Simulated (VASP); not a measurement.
# TePb2Se (R-3m) in VASP: a series of runs, part 2 of 2

VASP 6.6.1.

### Step 3. Single point, LDA

Input file INCAR:

```
PREC = Accurate
ENCUT = 500
EDIFF = 1E-6
ISMEAR = -1
SIGMA = 0.05
LREAL = F
LASPH = T
NELM = 120
ALGO = Normal
ISIF = 2
LWAVE = F
LCHARG = F
GGA = CA
NBANDS = 28
GGA_COMPAT = F
```

Input file KPOINTS:

```
Automatic mesh
0
Gamma
  7 7 7
```

Input file POSCAR:

```
TePb2Se
1.0
    2.2470990907      1.2973632649      7.3349964561
   -2.2470990907      1.2973632649      7.3349964561
    0.0000000000     -2.5947265298      7.3349964561
Pb Te Se
2 1 1
Direct
    0.2553026300      0.2553026300      0.2553026300
    0.7446973700      0.7446973700      0.7446973700
    0.5000000000      0.5000000000      0.5000000000
    0.0000000000      0.0000000000      0.0000000000
```

Potentials or basis: VASP PAW LDA potentials, release 64 (Pb_d, Te, Se).

The run is started by

```bash
cat potpaw_LDA.64/Pb_d/POTCAR potpaw_LDA.64/Te/POTCAR potpaw_LDA.64/Se/POTCAR > POTCAR
mpirun -np 1 vasp_std > vasp.out
```

OUTCAR:

```text
PREC = Accurate
   ENCUT = 500
   EDIFF = 1E-6
   ISMEAR = -1
   LREAL = F
   LASPH = T
   NELM = 120
   ISIF = 2
   GGA = CA

 ion  position               nearest neighbor table
   1  0.255  0.255  0.255-   4 3.11   4 3.11   4 3.11   3 3.25   3 3.25   3 3.25
   2  0.745  0.745  0.745-   4 3.11   4 3.11   4 3.11   3 3.25   3 3.25   3 3.25
   3  0.500  0.500  0.500-   1 3.25   2 3.25   1 3.25   1 3.25   2 3.25   2 3.25
   4  0.000  0.000  0.000-   2 3.11   1 3.11   2 3.11   2 3.11   1 3.11   1 3.11

  LATTYP: Found a trigonal (rhomboedric) cell.
 ALAT       =     7.7804099362
 COS(alpha) =     0.8331717923

  Lattice vectors:

 A1 = (   2.2470990907,   1.2973632649,   7.3349964561)
 A2 = (  -2.2470990907,   1.2973632649,   7.3349964561)
 A3 = (   0.0000000000,  -2.5947265298,   7.3349964561)

Analysis of symmetry for initial positions (statically):
=====================================================================
 Subroutine PRICEL returns:
 Original cell was already a primitive cell.

 Routine SETGRP: Setting up the symmetry group for a
 trigonal (rhombohedral) supercell.

 Subroutine GETGRP returns: Found 12 space group operations
 (whereof 12 operations were pure point group operations)
 out of a pool of 12 trial point group operations.

The static configuration has the point symmetry D_3d.

Analysis of symmetry for dynamics (positions and initial velocities):
=====================================================================
 Subroutine PRICEL returns:
 Original cell was already a primitive cell.

 Routine SETGRP: Setting up the symmetry group for a
 trigonal (rhombohedral) supercell.

 Subroutine GETGRP returns: Found 12 space group operations
 (whereof 12 operations were pure point group operations)
 out of a pool of 12 trial point group operations.

The dynamic configuration has the point symmetry D_3d.

[... 118 lines left out ...]
   EFERMI_NEDOS =   21; number of points for ismear=-14 and -15
   IALGO  =     38    algorithm
   IMIX   =      4    mixing-type and parameters
     AMIX     =   0.40;   BMIX     =  1.00
     AMIX_MAG =   1.60;   BMIX_MAG =  1.00
  volume/ion in A,a.u.               =      32.08       216.46
  Fermi-wavevector in a.u.,A,eV,Ry     =   1.110069  2.097726 16.765812  1.232252
  Thomas-Fermi vector in A             =   2.246616
   LORBIT       =      0    0 simple, 1 ext, 2 COOP (PROOUT), +10 PAW based schemes
   GGA     = CA    functional components
   LHFCALC =     F    Hartree Fock is set to
   AEXX    =    0.0000 exact exchange contribution
   IVDW    =     0    specifies the selected vdW correction
   LEPSILON=     F    determine dielectric tensor
   LRPA    =     F    only Hartree local field effects (RPA)
 non-spin polarized calculation
  energy-cutoff  :      500.00
  volume of cell :      128.30
 maximum number of plane-waves:      3278
 NGX is ok and might be reduce to    60
   NGX = 29   NGY = 29   NGZ = 29

 number of electron      39.9999999 magnetization

 Free energy of the ion-electron system (eV)
  ---------------------------------------------------
  ext. energy  EPLUGINS =         0.00000000
  ---------------------------------------------------
  free energy    TOTEN  =       -18.12549567 eV

  energy without entropy =      -18.12546946  energy(sigma->0) =      -18.12548257

 E-fermi :   5.0683     XC(G=0):  -9.5810

 val. band max:        4.7947088832   @ k =   0.0000   0.0000   0.0000
 cond. band min:       5.3343150084   @ k =   0.0000   0.0000   0.0000
 fundamental gap:      0.5396061251
 Fermi energy:         5.0683198489

 k-point     1 :       0.0000    0.0000    0.0000
  band No.  band energies     occupation
      1     -11.8690      2.00000
      2     -11.8690      2.00000
      3     -11.8523      2.00000
      4     -11.8523      2.00000
      5     -11.8467      2.00000
      6     -11.8467      2.00000
[... 733 lines left out ...]
     27      10.0277      0.00000
     28      10.8259      0.00000

 [... further k-points ...]

------------------------ aborting loop because EDIFF is reached ----------------------------------------

  FORCE on cell =-STRESS in cart. coord.  units (eV):
  Direction    XX          YY          ZZ          XY          YZ          ZX
  --------------------------------------------------------------------------------------
  -------------------------------------------------------------------------------------
  Total       -2.5076429     -2.5076429     -2.4943140      0.0000000      0.0000000      0.0000000
  in kB      -31.3141980    -31.3141980    -31.1477536      0.0000000      0.0000000      0.0000000
  external PRESSURE =     -31.2587165 kB  Pullay stress =       0.0000000 kB

 VOLUME and BASIS-vectors are now :
 -----------------------------------------------------------------------------
  energy-cutoff  :      500.00
  volume of cell :      128.30
      direct lattice vectors                 reciprocal lattice vectors
     2.247099091  1.297363265  7.334996456     0.222509102  0.128465690  0.045444239
    -2.247099091  1.297363265  7.334996456    -0.222509102  0.128465690  0.045444239
     0.000000000 -2.594726530  7.334996456     0.000000000 -0.256931379  0.045444239

 POSITION                                       TOTAL-FORCE (eV/Angst)
 -----------------------------------------------------------------------------------
      0.00000      0.00000      5.61793        -0.000000      0.000000      0.023329
      0.00000      0.00000     16.38706        -0.000000     -0.000000     -0.023329
      0.00000      0.00000     11.00249         0.000000     -0.000000     -0.000000
      0.00000      0.00000      0.00000        -0.000000     -0.000000     -0.000000
 -----------------------------------------------------------------------------------
    total drift:                               -0.000000     -0.000000     -0.000000

  FREE ENERGIE OF THE ION-ELECTRON SYSTEM (eV)
  ---------------------------------------------------
  free  energy   TOTEN  =       -18.1254956750 eV

  energy  without entropy=      -18.1254694604  energy(sigma->0) =      -18.12548257
```

stdout:

```text
POSCAR found type information on POSCAR PbTeSe
 POSCAR found :  3 types and       4 ions
 scaLAPACK will be used
 LDA part: xc-table for (Slater(with rela. corr.)+CA(PZ))
 , standard interpolation
 POSCAR, INCAR and KPOINTS ok, starting setup
 FFT: planning ... GRIDC
 FFT: planning ... GRID_SOFT
 FFT: planning ... GRID
 WAVECAR not read
 entering main loop
```

It took 11 min on 1 thread of Intel Xeon 8259CL, shared host; peak memory 0.46 GiB.

Results:

| Quantity | Value |
| --- | --- |
| Free energy | -18.1255 eV |
| Pressure | -3.1 GPa |
| Largest force | 0.023 eV/Å |
| Band gap on the k mesh | 0.54 eV |

Forces on the atoms (eV/Å):
```
Pb   0.000  0.000  0.023
Pb   0.000  0.000 -0.023
Te   0.000  0.000  0.000
Se   0.000  0.000  0.000
```

Levels at points of the mesh, in eV from the valence-band top:
```csv
k point,band 18,band 19,band 20,band 21,band 22,band 23
"(0.00, 0.00, 0.00)",-0.78,-0.78,0.00,0.54,1.48,1.48
```

Caveat: the cell stands under tension; spin-orbit coupling is left out, which moves the levels of the heavy elements. A k mesh can miss the band edges.
